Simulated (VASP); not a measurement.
# LaMgO3 (Pm-3m) in VASP: relaxation of cell and atoms with LDA

Aim: the relaxation of cell and atoms of LaMgO3 with LDA.

Program: VASP 6.6.1. These are calculated values, not measurements. Logs are shortened: lines on timing, memory, paths and dates and some standing lists are left out, and cuts for length are marked.

## 1. The cell of the first run

It takes space group Pm-3m (No. 221, cubic). The conventional cell has a = 3.946 Å, b = 3.946 Å, c = 3.946 Å, α = 90.00°, β = 90.00°, γ = 90.00°. La (site symmetry m-3m) has 12 O at 2.79 Å and 8 Mg at 3.42 Å within 3.7 Å. Mg (site symmetry m-3m) has 6 O at 1.97 Å within 2.6 Å. Within 2.6 Å of O (site symmetry 4/mmm) lie 2 Mg at 1.97 Å.

## 2. Relaxation of cell and atoms, LDA

File INCAR:

```
SYSTEM = LaMgO3
PREC     = Accurate       ! precision mode
ENCUT    = 750            ! plane-wave cutoff, eV
EDIFF    = 1E-7           ! SCF threshold, eV
ISMEAR   = 1              ! smearing method
SIGMA    = 0.1            ! smearing width, eV
LREAL    = .FALSE.        ! projectors in reciprocal space
LASPH    = .TRUE.         ! aspherical terms in the spheres
NELM     = 200            ! most SCF steps
ALGO     = Normal         ! electronic algorithm
ISIF     = 3              ! what is computed and relaxed
LWAVE    = .FALSE.        ! write WAVECAR
LCHARG   = .FALSE.        ! write CHGCAR
GGA      = CA             ! functional
IBRION   = 2              ! ionic algorithm
NSW      = 80             ! ionic steps
EDIFFG   = -0.01          ! ionic threshold
GGA_COMPAT= .FALSE.      
NELMIN   = 4            
LMAXMIX  = 6              ! l up to which the mixer works
```

File KPOINTS:

```
Automatic mesh
0
G
  5 5 5
  0 0 0
```

File POSCAR:

```
LaMgO3
1.0
    3.9457890000      0.0000000000      0.0000000000
    0.0000000000      3.9457890000      0.0000000000
    0.0000000000      0.0000000000      3.9457890000
La Mg O
1 1 3
Direct
    0.0000000000      0.0000000000      0.0000000000
    0.5000000000      0.5000000000      0.5000000000
    0.5000000000      0.5000000000      0.0000000000
    0.5000000000      0.0000000000      0.5000000000
    0.0000000000      0.5000000000      0.5000000000
```

Potentials or basis: VASP PAW LDA potentials, release 64 (La, Mg_sv, O).

Run with:

```sh
$ cat potpaw_LDA.64/La/POTCAR potpaw_LDA.64/Mg_sv/POTCAR potpaw_LDA.64/O/POTCAR > POTCAR
$ mpirun -np 1 vasp_std > vasp.out
```

OUTCAR:

```text
SYSTEM = LaMgO3
   PREC = Accurate
   ENCUT = 750
   EDIFF = 1E-7
   ISMEAR = 1
   LREAL = .FALSE.
   LASPH = .TRUE.
   NELM = 200
   ISIF = 3
   GGA = CA
   IBRION = 2
   NSW = 80
   EDIFFG = -0.01
   NELMIN = 4

 ion  position               nearest neighbor table
   1  0.000  0.000  0.000-   3 2.79   4 2.79   5 2.79   4 2.79   5 2.79   3 2.79   5 2.79   5 2.79
                             3 2.79   4 2.79   4 2.79   3 2.79
   2  0.500  0.500  0.500-   3 1.97   4 1.97   5 1.97   3 1.97   4 1.97   5 1.97
   3  0.500  0.500  0.000-   2 1.97   2 1.97   1 2.79   1 2.79   1 2.79   1 2.79
   4  0.500  0.000  0.500-   2 1.97   2 1.97   1 2.79   1 2.79   1 2.79   1 2.79
   5  0.000  0.500  0.500-   2 1.97   2 1.97   1 2.79   1 2.79   1 2.79   1 2.79

  LATTYP: Found a simple cubic cell.
 ALAT       =     3.9457890000

  Lattice vectors:

 A1 = (   3.9457890000,   0.0000000000,   0.0000000000)
 A2 = (   0.0000000000,   3.9457890000,   0.0000000000)
 A3 = (   0.0000000000,   0.0000000000,   3.9457890000)

Analysis of symmetry for initial positions (statically):
=====================================================================
 Subroutine PRICEL returns:
 Original cell was already a primitive cell.

 Routine SETGRP: Setting up the symmetry group for a
 simple cubic supercell.

 Subroutine GETGRP returns: Found 48 space group operations
 (whereof 48 operations were pure point group operations)
 out of a pool of 48 trial point group operations.

The static configuration has the point symmetry O_h .

Analysis of symmetry for dynamics (positions and initial velocities):
=====================================================================
 Subroutine PRICEL returns:
 Original cell was already a primitive cell.

 Routine SETGRP: Setting up the symmetry group for a
 simple cubic supercell.

 Subroutine GETGRP returns: Found 48 space group operations
 (whereof 48 operations were pure point group operations)
 out of a pool of 48 trial point group operations.

The dynamic configuration has the point symmetry O_h .

 Subroutine INISYM returns: Found 48 space group operations
 (whereof 48 operations are pure point group operations),
 and found     1 'primitive' translations

----------------------------------------------------------------------------------------

                                     Primitive cell

  volume of cell :      61.4330

  direct lattice vectors                    reciprocal lattice vectors
     3.945789000  0.000000000  0.000000000     0.253434738  0.000000000  0.000000000
     0.000000000  3.945789000  0.000000000     0.000000000  0.253434738  0.000000000
     0.000000000  0.000000000  3.945789000     0.000000000  0.000000000  0.253434738

  length of vectors
     3.945789000  3.945789000  3.945789000     0.253434738  0.253434738  0.253434738

  position of ions in fractional coordinates (direct lattice)
     0.000000000  0.000000000  0.000000000
     0.500000000  0.500000000  0.500000000
     0.500000000  0.500000000  0.000000000
     0.500000000  0.000000000  0.500000000
     0.000000000  0.500000000  0.500000000

  ion indices of the primitive-cell ions
   primitive index   ion index
                 1           1
                 2           2
                 3           3
                 4           4
                 5           5

----------------------------------------------------------------------------------------

 KPOINTS: Automatic mesh

Automatic generation of k-mesh.
 Grid dimensions read from file:
 generate k-points for:    5    5    5

 Generating k-lattice:

  Cartesian coordinates                     Fractional coordinates (reciprocal lattice)
     0.050686948  0.000000000  0.000000000     0.200000000  0.000000000  0.000000000
     0.000000000  0.050686948  0.000000000     0.000000000  0.200000000  0.000000000
     0.000000000  0.000000000  0.050686948     0.000000000  0.000000000  0.200000000

  Length of vectors
     0.050686948  0.050686948  0.050686948

  Shift w.r.t. Gamma in fractional coordinates (k-lattice)
     0.000000000  0.000000000  0.000000000

 Subroutine IBZKPT returns following result:
 ===========================================

 Found     10 irreducible k-points:

 Following reciprocal coordinates:
            Coordinates               Weight
  0.000000  0.000000  0.000000      1.000000
  0.200000  0.000000  0.000000      6.000000
  0.400000  0.000000  0.000000      6.000000
  0.200000  0.200000  0.000000     12.000000
  0.400000  0.200000  0.000000     24.000000
  0.400000  0.400000  0.000000     12.000000
  0.200000  0.200000  0.200000      8.000000
  0.400000  0.200000  0.200000     24.000000
  0.400000  0.400000  0.200000     24.000000
  0.400000  0.400000  0.400000      8.000000
   k-points           NKPTS =     10   k-points in BZ     NKDIM =     10   number of bands    NBANDS=     23
   number of dos      NEDOS =    301   number of ions     NIONS =      5
   total plane-waves  NPLWV =  46656
   dimension x,y,z NGX =    36 NGY =   36 NGZ =   36
   dimension x,y,z NGXF=    72 NGYF=   72 NGZF=   72
   ions per type =               1   1   3
   NGX,Y,Z   is equivalent  to a cutoff of  15.17, 15.17, 15.17 a.u.
   NGXF,Y,Z  is equivalent  to a cutoff of  30.34, 30.34, 30.34 a.u.
 SYSTEM =  LaMgO3
   PREC   = accura    normal or accurate (medium, high low for compatibility)
   ISTART =      0    job   : 0-new  1-cont  2-samecut
   ICHARG =      2    charge: 1-file 2-atom 10-const
   ISPIN  =      1    spin polarized calculation?
   LNONCOLLINEAR =      F non collinear calculations
   LSORBIT =      F    spin-orbit coupling
   LASPH  =      T    aspherical Exc in radial PAW
   ENCUT  =  750.0 eV  55.12 Ry    7.42 a.u.   8.81  8.81  8.81*2*pi/ulx,y,z
   NELM   =    200;   NELMIN=  4; NELMDL= -5     # of ELM steps
   EDIFF  = 0.1E-06   stopping-criterion for ELM
   LREAL  =      F    real-space projection
   EDIFFG = -.1E-01   stopping-criterion for IOM
   NSW    =     80    number of steps for IOM
   IBRION =      2    ionic relax: 0-MD 1-quasi-New 2-CG
   NFREE  =      1    steps in history (QN), initial steepest desc. (CG)
   ISIF   =      3    stress and relaxation
   ISYM   =      2    0-nonsym 1-usesym 2-fastsym
   POTIM  = 0.5000    time-step for ionic-motion
   TEBEG  =    0.0;   TEEND  =   0.0 temperature during run
   PSTRESS=    0.0 pullay stress
   NELECT =      39.0000    total number of electrons
   NUPDOWN=      -1.0000    fix difference up-down
   EMIN   =  10.00;   EMAX   =-10.00  energy-range for DOS
   EFERMI =   0.00;   METHOD = LEGACY
   ISMEAR =     1;   SIGMA  =   0.10  broadening in eV -4-tet -1-fermi 0-gaus
   EFERMI_NEDOS =   21; number of points for ismear=-14 and -15
   IALGO  =     38    algorithm
   IMIX   =      4    mixing-type and parameters
     AMIX     =   0.40;   BMIX     =  1.00
     AMIX_MAG =   1.60;   BMIX_MAG =  1.00
  volume/ion in A,a.u.               =      12.29        82.91
  Fermi-wavevector in a.u.,A,eV,Ry     =   1.407006  2.658855 26.934976  1.979665
  Thomas-Fermi vector in A             =   2.529309
   LORBIT       =      0    0 simple, 1 ext, 2 COOP (PROOUT), +10 PAW based schemes
   GGA     = CA    functional components
   LHFCALC =     F    Hartree Fock is set to
   AEXX    =    0.0000 exact exchange contribution
   IVDW    =     0    specifies the selected vdW correction
   LEPSILON=     F    determine dielectric tensor
   LRPA    =     F    only Hartree local field effects (RPA)
 conjugate gradient relaxation of ions
 non-spin polarized calculation
 Methfessel and Paxton  Order N= 1 SIGMA  =   0.10
  energy-cutoff  :      750.00
  volume of cell :       61.43
 maximum number of plane-waves:      2897
 NGX is ok and might be reduce to    36
   NGX = 17   NGY = 17   NGZ = 17

--------------------------------------- Ionic step        1  -------------------------------------------

 number of electron      39.0000019 magnetization

 Free energy of the ion-electron system (eV)
  ---------------------------------------------------
  ext. energy  EPLUGINS =         0.00000000
  ---------------------------------------------------
  free energy    TOTEN  =       -37.60475717 eV

  energy without entropy =      -37.59398244  energy(sigma->0) =      -37.60116559

------------------------ aborting loop because EDIFF is reached ----------------------------------------

  FORCE on cell =-STRESS in cart. coord.  units (eV):
  Direction    XX          YY          ZZ          XY          YZ          ZX
  --------------------------------------------------------------------------------------
  -------------------------------------------------------------------------------------
  Total       -4.0962793     -4.0962793     -4.0962793      0.0000000     -0.0000000      0.0000000
  in kB     -106.8313148   -106.8313148   -106.8313148      0.0000000     -0.0000000      0.0000000
  external PRESSURE =    -106.8313148 kB  Pullay stress =       0.0000000 kB
[... 63 lines left out ...]
  energy  without entropy=      -37.6992773950  energy(sigma->0) =      -37.70235737

--------------------------------------- Ionic step        3  -------------------------------------------

 number of electron      38.9999993 magnetization

 Free energy of the ion-electron system (eV)
  ---------------------------------------------------
  ext. energy  EPLUGINS =         0.00000000
  ---------------------------------------------------
  free energy    TOTEN  =       -37.76532616 eV

  energy without entropy =      -37.75804177  energy(sigma->0) =      -37.76289803

 E-fermi :   5.6633     XC(G=0): -12.0194

 val. band max:        5.6611973546   @ k =   0.4000   0.4000   0.4000
 cond. band min:       5.6819093124   @ k =   0.4000   0.4000   0.0000
 fundamental gap:      0.0207119578
 Fermi energy:         5.6632654719

 k-point     1 :       0.0000    0.0000    0.0000
  band No.  band energies     occupation
      1     -64.2515      2.00000
      2     -31.7798      2.00000
      3     -31.7798      2.00000
      4     -31.7798      2.00000
      5     -24.5923      2.00000
      6     -11.2267      2.00000
[... 281 lines left out ...]
  FREE ENERGIE OF THE ION-ELECTRON SYSTEM (eV)
  ---------------------------------------------------
  free  energy   TOTEN  =       -37.7653261565 eV

  energy  without entropy=      -37.7580417748  energy(sigma->0) =      -37.76289803

 reached required accuracy - stopping structural energy minimisation
```

Wall time 74 s (1 thread of Intel Xeon Platinum 8259CL at 2.50GHz (Skylake/Cascade Lake), shared host); peak memory 0.21 GiB.

What came out:

```yaml
Free_energy: -37.7653 eV
Relaxed_volume: 11.39 Å³/atom
Relaxed_cell: a = 3.847 Å, b = 3.847 Å, c = 3.847 Å, α = 90.00°, β = 90.00°, γ = 90.00°
Space_group_after_relaxing_to_0.1_Å: Pm-3m (No. 221)
Energy_gained_by_relaxing: 32.1 meV/atom
Ionic_steps: 3
Pressure_after_relaxing: 0.0 GPa
Band_gap_on_the_k_mesh: zero (an odd number of electrons rules out a gap without spin polarisation)
```

The path:
```csv
step,energy change (eV),largest force (eV/Å),pressure (GPa),volume (Å³)
1,0.0000,0.0000,-10.68,61.43
2,-0.0991,0.0000,8.19,54.43
3,-0.1606,0.0000,-0.03,56.94
```

Final structure:
```cif
data_structure
_symmetry_space_group_name_H-M 'P 1'
_symmetry_Int_Tables_number 1
_cell_length_a 3.8472
_cell_length_b 3.8472
_cell_length_c 3.8472
_cell_angle_alpha 90.000
_cell_angle_beta 90.000
_cell_angle_gamma 90.000
_cell_volume 56.94
loop_
_atom_site_label
_atom_site_type_symbol
_atom_site_fract_x
_atom_site_fract_y
_atom_site_fract_z
_atom_site_occupancy
La1 La 0.00000 0.00000 0.00000 1
Mg1 Mg 0.50000 0.50000 0.50000 1
O1 O 0.50000 0.50000 0.00000 1
O2 O 0.50000 0.00000 0.50000 1
O3 O 0.00000 0.50000 0.50000 1
```

Levels at points of the mesh, in eV from the Fermi level:
```
           k point  band 15  band 16  band 17  band 18  band 19  band 20  band 21  band 22  band 23
(0.00, 0.00, 0.00)    -1.18    -1.18    -1.18     0.30     0.30     0.30     3.54     3.54     4.40
```

Caveat: spin-orbit coupling is left out, which moves the levels of the heavy elements; an odd number of electrons without spin polarisation forces a metal; a magnetic or distorted state may lie lower.
